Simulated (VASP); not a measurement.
# GaIr (P4/mmm) in VASP: a series of runs

GaIr is run at these levels: r2SCAN; tasks: single point.

Everything below comes from runs of VASP 6.6.1. Logs are shortened: lines on timing, memory, paths and dates and some standing lists are left out, and cuts for length are marked.

### Step 1. The cell of the first run

It takes space group P4/mmm (No. 123, tetragonal). The conventional cell has a = 3.004 Å, b = 3.004 Å, c = 3.267 Å, α = 90.00°, β = 90.00°, γ = 90.00°. Ga (site symmetry 4/mmm) has 8 Ir at 2.68 Å and 6 Ga at 3.00 to 3.27 Å within 3.5 Å. Within 3.5 Å of Ir (site symmetry 4/mmm) lie 8 Ga at 2.68 Å and 6 Ir at 3.00 to 3.27 Å.

### Step 2. Single point, r2SCAN (strain +0.0875 x Voigt [1, 0, 0, 0, 0, 0])

The input, POSCAR:

```
GaIr
1.0
    3.2668500000      0.0000000000      0.0000000000
    0.0000000000      3.0040000000      0.0000000000
    0.0000000000      0.0000000000      3.0040000000
Ga Ir
1 1
Direct
    0.0000000000      0.0000000000      0.0000000000
    0.5000000000      0.5000000000      0.5000000000
```

The input, INCAR.step1:

```
SYSTEM = GaIr
  PREC = Accurate
  ENCUT = 520
  ISMEAR = 0
  SIGMA = 0.15
  LREAL = .FALSE.
  LASPH = .TRUE.
  NELM = 60
  NBANDS = 18
  GGA = PE
  ALGO = Normal
  EDIFF = 1E-4
  LWAVE = .TRUE.
  LCHARG = .FALSE.
```

The input, INCAR.step2:

```
SYSTEM = GaIr
  PREC = Accurate
  ENCUT = 520
  EDIFF = 1E-7
  ISMEAR = 0
  SIGMA = 0.15
  LREAL = .FALSE.
  LASPH = .TRUE.
  NELM = 60
  ALGO = Normal
  ISIF = 2
  LWAVE = .FALSE.
  LCHARG = .FALSE.
  METAGGA = R2SCAN
  LMIXTAU = .TRUE.
  NBANDS = 18
  ISTART = 1
```

The input, KPOINTS:

```
regular mesh
0
G
  16 16 16
  0 0 0
```

Potentials or basis: VASP PAW PBE potentials, release 64 (Ga_d, Ir).

On the command line:

```sh
> cat potpaw_PBE.64/Ga_d/POTCAR potpaw_PBE.64/Ir/POTCAR > POTCAR
> cp INCAR.step1 INCAR
> mpirun -np 1 vasp_std > vasp.out
> cp INCAR.step2 INCAR
> mpirun -np 1 vasp_std > vasp.out
```

OUTCAR:

```text
SYSTEM = GaIr
   PREC = Accurate
   ENCUT = 520
   EDIFF = 1E-7
   ISMEAR = 0
   LREAL = .FALSE.
   LASPH = .TRUE.
   NELM = 60
   ISIF = 2
   METAGGA = R2SCAN
   ISTART = 1

 ion  position               nearest neighbor table
   1  0.000  0.000  0.000-   2 2.68   2 2.68   2 2.68   2 2.68   2 2.68   2 2.68   2 2.68   2 2.68

   2  0.500  0.500  0.500-   1 2.68   1 2.68   1 2.68   1 2.68   1 2.68   1 2.68   1 2.68   1 2.68

  LATTYP: Found a simple tetragonal cell.
 ALAT       =     3.0040000000
 C/A-ratio  =     1.0875000000

  Lattice vectors:

 A1 = (   0.0000000000,   3.0040000000,   0.0000000000)
 A2 = (   0.0000000000,   0.0000000000,   3.0040000000)
 A3 = (   3.2668500000,   0.0000000000,   0.0000000000)

Analysis of symmetry for initial positions (statically):
=====================================================================
 Subroutine PRICEL returns:
 Original cell was already a primitive cell.

 Routine SETGRP: Setting up the symmetry group for a
 simple tetragonal supercell.

 Subroutine GETGRP returns: Found 16 space group operations
 (whereof 16 operations were pure point group operations)
 out of a pool of 16 trial point group operations.

The static configuration has the point symmetry D_4h.

Analysis of symmetry for dynamics (positions and initial velocities):
=====================================================================
 Subroutine PRICEL returns:
 Original cell was already a primitive cell.

 Routine SETGRP: Setting up the symmetry group for a
 simple tetragonal supercell.

 Subroutine GETGRP returns: Found 16 space group operations
 (whereof 16 operations were pure point group operations)
 out of a pool of 16 trial point group operations.

The dynamic configuration has the point symmetry D_4h.

 Subroutine INISYM returns: Found 16 space group operations
 (whereof 16 operations are pure point group operations),
 and found     1 'primitive' translations

----------------------------------------------------------------------------------------

                                     Primitive cell

  volume of cell :      29.4801

  direct lattice vectors                    reciprocal lattice vectors
     3.266850000  0.000000000  0.000000000     0.306105270  0.000000000  0.000000000
     0.000000000  3.004000000  0.000000000     0.000000000  0.332889481  0.000000000
     0.000000000  0.000000000  3.004000000     0.000000000  0.000000000  0.332889481

  length of vectors
     3.266850000  3.004000000  3.004000000     0.306105270  0.332889481  0.332889481

  position of ions in fractional coordinates (direct lattice)
     0.000000000  0.000000000  0.000000000
     0.500000000  0.500000000  0.500000000

  ion indices of the primitive-cell ions
   primitive index   ion index
                 1           1
                 2           2

----------------------------------------------------------------------------------------

 KPOINTS: regular mesh

Automatic generation of k-mesh.
 Grid dimensions read from file:
 generate k-points for:   16   16   16

 Generating k-lattice:

  Cartesian coordinates                     Fractional coordinates (reciprocal lattice)
     0.019131579  0.000000000  0.000000000     0.062500000  0.000000000  0.000000000
     0.000000000  0.020805593  0.000000000     0.000000000  0.062500000  0.000000000
     0.000000000  0.000000000  0.020805593     0.000000000  0.000000000  0.062500000

  Length of vectors
     0.019131579  0.020805593  0.020805593

  Shift w.r.t. Gamma in fractional coordinates (k-lattice)
     0.000000000  0.000000000  0.000000000

 Subroutine IBZKPT returns following result:
 ===========================================

 Found    405 irreducible k-points:

 Following reciprocal coordinates:
            Coordinates               Weight
  0.000000  0.000000  0.000000      1.000000
  0.062500  0.000000  0.000000      2.000000
  0.125000  0.000000  0.000000      2.000000
  0.187500  0.000000  0.000000      2.000000
  0.250000  0.000000  0.000000      2.000000
  0.312500  0.000000  0.000000      2.000000
[... 16 lines left out ...]
  0.250000  0.125000  0.000000      8.000000
  0.312500  0.125000  0.000000      8.000000
 [... further k-points ...]
   k-points           NKPTS =    405   k-points in BZ     NKDIM =    405   number of bands    NBANDS=     18
   number of dos      NEDOS =    301   number of ions     NIONS =      2
   total plane-waves  NPLWV =  13824
   dimension x,y,z NGX =    24 NGY =   24 NGZ =   24
   dimension x,y,z NGXF=    48 NGYF=   48 NGZF=   48
   ions per type =               1   1
   NGX,Y,Z   is equivalent  to a cutoff of  12.21, 13.28, 13.28 a.u.
   NGXF,Y,Z  is equivalent  to a cutoff of  24.43, 26.56, 26.56 a.u.
 SYSTEM =  GaIr
   PREC   = accura    normal or accurate (medium, high low for compatibility)
   ISTART =      1    job   : 0-new  1-cont  2-samecut
   ICHARG =      0    charge: 1-file 2-atom 10-const
   ISPIN  =      1    spin polarized calculation?
   LNONCOLLINEAR =      F non collinear calculations
   LSORBIT =      F    spin-orbit coupling
   LASPH  =      T    aspherical Exc in radial PAW
   ENCUT  =  520.0 eV  38.22 Ry    6.18 a.u.   6.07  5.59  5.59*2*pi/ulx,y,z
   NELM   =     60;   NELMIN=  2; NELMDL=  0     # of ELM steps
   EDIFF  = 0.1E-06   stopping-criterion for ELM
   LREAL  =      F    real-space projection
   EDIFFG = 0.1E-05   stopping-criterion for IOM
   NSW    =      0    number of steps for IOM
   IBRION =     -1    ionic relax: 0-MD 1-quasi-New 2-CG
   NFREE  =      0    steps in history (QN), initial steepest desc. (CG)
   ISIF   =      2    stress and relaxation
   ISYM   =      2    0-nonsym 1-usesym 2-fastsym
   POTIM  = 0.5000    time-step for ionic-motion
   TEBEG  =    0.0;   TEEND  =   0.0 temperature during run
   PSTRESS=    0.0 pullay stress
   NELECT =      22.0000    total number of electrons
   NUPDOWN=      -1.0000    fix difference up-down
   EMIN   =  10.00;   EMAX   =-10.00  energy-range for DOS
   EFERMI =   0.00;   METHOD = LEGACY
   ISMEAR =     0;   SIGMA  =   0.15  broadening in eV -4-tet -1-fermi 0-gaus
   EFERMI_NEDOS =   21; number of points for ismear=-14 and -15
   IALGO  =     38    algorithm
   IMIX   =      4    mixing-type and parameters
     AMIX     =   0.40;   BMIX     =  1.00
     AMIX_MAG =   1.60;   BMIX_MAG =  1.00
  volume/ion in A,a.u.               =      14.74        99.47
  Fermi-wavevector in a.u.,A,eV,Ry     =   1.484930  2.806111 30.001087  2.205018
  Thomas-Fermi vector in A             =   2.598405
   LORBIT       =      0    0 simple, 1 ext, 2 COOP (PROOUT), +10 PAW based schemes
   METAGGA = R2SCAN    functional components
   LHFCALC =     F    Hartree Fock is set to
   AEXX    =    0.0000 exact exchange contribution
   IVDW    =     0    specifies the selected vdW correction
   LEPSILON=     F    determine dielectric tensor
   LRPA    =     F    only Hartree local field effects (RPA)
 non-spin polarized calculation
 Gauss-broadening in eV      SIGMA  =   0.15
  energy-cutoff  :      520.00
  volume of cell :       29.48
 maximum number of plane-waves:       828
   NGX = 13   NGY = 11   NGZ = 11

 number of electron      22.0000011 magnetization

 Free energy of the ion-electron system (eV)
  ---------------------------------------------------
  ext. energy  EPLUGINS =         0.00000000
  ---------------------------------------------------
  free energy    TOTEN  =       -64.63967215 eV

  energy without entropy =      -64.63094371  energy(sigma->0) =      -64.63530793

 E-fermi :   8.4800     XC(G=0): -14.3909

 val. band max:        8.4670959279   @ k =   0.3125   0.5000   0.2500
 cond. band min:       8.4841397355   @ k =   0.4375   0.4375   0.3750
 fundamental gap:      0.0170438076
 Fermi energy:         8.4800416418

 k-point     1 :       0.0000    0.0000    0.0000
  band No.  band energies     occupation
      1      -7.2767      2.00000
      2      -7.2172      2.00000
      3      -7.0392      2.00000
      4      -7.0392      2.00000
      5      -7.0136      2.00000
      6      -3.9167      2.00000
[... 10 lines left out ...]
     17      21.6947      0.00000
     18      26.5496      0.00000

 k-point     2 :       0.0625    0.0000    0.0000
  band No.  band energies     occupation
      1      -7.2752      2.00000
      2      -7.2117      2.00000
      3      -7.0398      2.00000
      4      -7.0398      2.00000
      5      -7.0131      2.00000
      6      -3.8473      2.00000
[... 10 lines left out ...]
     17      21.7404      0.00000
     18      26.7696      0.00000

 k-point     3 :       0.1250    0.0000    0.0000
  band No.  band energies     occupation
      1      -7.2710      2.00000
      2      -7.1963      2.00000
      3      -7.0413      2.00000
      4      -7.0413      2.00000
      5      -7.0114      2.00000
      6      -3.6401      2.00000
[... 10 lines left out ...]
     17      21.9327      0.00000
     18      27.3095      0.00000

 k-point     4 :       0.1875    0.0000    0.0000
  band No.  band energies     occupation
      1      -7.2648      2.00000
      2      -7.1734      2.00000
      3      -7.0436      2.00000
      4      -7.0436      2.00000
      5      -7.0089      2.00000
      6      -3.2987      2.00000
[... 375 lines left out ...]
      4      -7.0453      2.00000
      5      -7.0179      2.00000
      6      -2.9847      2.00000
[... 10 lines left out ...]
     17      22.9130      0.00000
     18      24.5682      0.00000

 k-point    23 :       0.2500    0.1250    0.0000
  band No.  band energies     occupation
      1      -7.2358      2.00000
      2      -7.1289      2.00000
      3      -7.0678      2.00000
      4      -7.0495      2.00000
      5      -7.0167      2.00000
      6      -2.5250      2.00000
[... 10 lines left out ...]
     17      23.1742      0.00000
     18      23.8083      0.00000

 k-point    24 :       0.3125    0.1250    0.0000
  band No.  band energies     occupation
      1      -7.2295      2.00000
      2      -7.1026      2.00000
      3      -7.0743      2.00000
      4      -7.0531      2.00000
      5      -7.0161      2.00000
      6      -1.9522      2.00000
[... 10 lines left out ...]
     17      22.8703      0.00000
     18      24.5334      0.00000

 [... further k-points ...]

------------------------ aborting loop because EDIFF is reached ----------------------------------------

  FORCE on cell =-STRESS in cart. coord.  units (eV):
  Direction    XX          YY          ZZ          XY          YZ          ZX
  --------------------------------------------------------------------------------------
  -------------------------------------------------------------------------------------
  Total       -2.3227776     -2.1760681     -2.1760681      0.0000000      0.0000000      0.0000000
  in kB     -126.2377241   -118.2643942   -118.2643942      0.0000000      0.0000000      0.0000000
  external PRESSURE =    -120.9221709 kB  Pullay stress =       0.0000000 kB

 VOLUME and BASIS-vectors are now :
 -----------------------------------------------------------------------------
  energy-cutoff  :      520.00
  volume of cell :       29.48
      direct lattice vectors                 reciprocal lattice vectors
     3.266850000  0.000000000  0.000000000     0.306105270  0.000000000  0.000000000
     0.000000000  3.004000000  0.000000000     0.000000000  0.332889481  0.000000000
     0.000000000  0.000000000  3.004000000     0.000000000  0.000000000  0.332889481

 POSITION                                       TOTAL-FORCE (eV/Angst)
 -----------------------------------------------------------------------------------
      0.00000      0.00000      0.00000         0.000000      0.000000      0.000000
      1.63342      1.50200      1.50200         0.000000      0.000000      0.000000
 -----------------------------------------------------------------------------------
    total drift:                                0.000000      0.000000     -0.000000

  FREE ENERGIE OF THE ION-ELECTRON SYSTEM (eV)
  ---------------------------------------------------
  free  energy   TOTEN  =       -64.6396721452 eV

  energy  without entropy=      -64.6309437064  energy(sigma->0) =      -64.63530793
```

Run time: 11 min. Hardware: 1 thread of Intel Xeon 8259CL, shared host; peak memory 0.34 GiB.

Results:

- Free energy: -64.6397 eV
- Pressure: -12.1 GPa
- Band gap on the k mesh: zero (bands 11 and 12 overlap by 1.24 eV)

Stress tensor (GPa, compression positive):
```
-12.62   0.00   0.00
  0.00 -11.83   0.00
  0.00   0.00 -11.83
```

Caveat: the cell differs from its parent crystal (strain +0.0875 x Voigt [1, 0, 0, 0, 0, 0]); the cell stands under tension; the PAW data sets were made with another functional, which shifts forces and pressure a little; spin-orbit coupling is left out, which moves the levels of the heavy elements.

### Step 3. Single point, r2SCAN (strain +0.1000 x Voigt [1, 0, 0, 0, 0, 0])

POSCAR, as its differences from that of step 2:

```diff
@@ -2,3 +2,3 @@
 1.0
-    3.2668500000      0.0000000000      0.0000000000
+    3.3044000000      0.0000000000      0.0000000000
     0.0000000000      3.0040000000      0.0000000000
```

The input, INCAR.step1:

```
SYSTEM = GaIr
PREC = Accurate ; ENCUT = 520
ISMEAR = 0 ; SIGMA = 0.15
LREAL = .FALSE. ; LASPH = .TRUE.
NELM = 60 ; NBANDS = 18
GGA = PE ; ALGO = Normal
EDIFF = 1E-4 ; LWAVE = .TRUE.
LCHARG = .FALSE.
```

The input, INCAR.step2:

```
SYSTEM = GaIr
PREC = Accurate ; ENCUT = 520
EDIFF = 1E-6 ; ISMEAR = 0
SIGMA = 0.15 ; LREAL = .FALSE.
LASPH = .TRUE. ; NELM = 60
ALGO = Normal ; ISIF = 2
LWAVE = .FALSE. ; LCHARG = .FALSE.
METAGGA = R2SCAN ; LMIXTAU = .TRUE.
NBANDS = 18 ; ISTART = 1
```

The input, KPOINTS:

```
Automatic mesh
0
G
  16 16 16
  0 0 0
```

Potentials or basis: VASP PAW PBE potentials, release 64 (Ga_d, Ir).

On the command line:

```sh
> cat potpaw_PBE.64/Ga_d/POTCAR potpaw_PBE.64/Ir/POTCAR > POTCAR
> cp INCAR.step1 INCAR
> mpirun -np 1 vasp_std > vasp.out
> cp INCAR.step2 INCAR
> mpirun -np 1 vasp_std > vasp.out
```

Wall time 15 min (1 thread of Intel Xeon 8259CL, shared host); peak memory 0.35 GiB.

It converged, with:

```yaml
Free_energy: -64.6107 eV
Pressure: -14.0 GPa
Band_gap_on_the_k_mesh: zero (bands 11 and 12 overlap by 1.35 eV)
```

Stress tensor (GPa, compression positive):
```
-14.74   0.00   0.00
  0.00 -13.66   0.00
  0.00   0.00 -13.66
```

Levels at points of the mesh, in eV from the Fermi level:
| k point | band 8 | band 9 | band 10 | band 11 | band 12 | band 13 | band 14 | band 15 |
| --- | --- | --- | --- | --- | --- | --- | --- | --- |
| (0.00, 0.00, 0.00) | -4.40 | -1.15 | -1.15 | -0.73 | 2.51 | 5.34 | 5.34 | 8.75 |
| (0.50, 0.00, 0.00) | -4.30 | -2.61 | -2.61 | -0.71 | -0.43 | 9.76 | 11.29 | 11.29 |
| (0.00, 0.50, 0.00) | -3.94 | -3.75 | -2.70 | -1.04 | 1.22 | 8.75 | 10.09 | 10.35 |
| (0.50, 0.50, 0.00) | -3.27 | -2.73 | -2.08 | -1.73 | -0.14 | 2.89 | 3.41 | 9.69 |
| (0.00, 0.50, 0.50) | -2.58 | -2.58 | -2.54 | -2.54 | 0.69 | 3.52 | 4.02 | 7.65 |
| (0.50, 0.50, 0.50) | -5.86 | -1.16 | -0.08 | 0.73 | 3.88 | 3.91 | 3.91 | 6.70 |

Caveat: the cell differs from its parent crystal (strain +0.1000 x Voigt [1, 0, 0, 0, 0, 0]); the cell stands under tension; the PAW data sets were made with another functional, which shifts forces and pressure a little; spin-orbit coupling is left out, which moves the levels of the heavy elements.
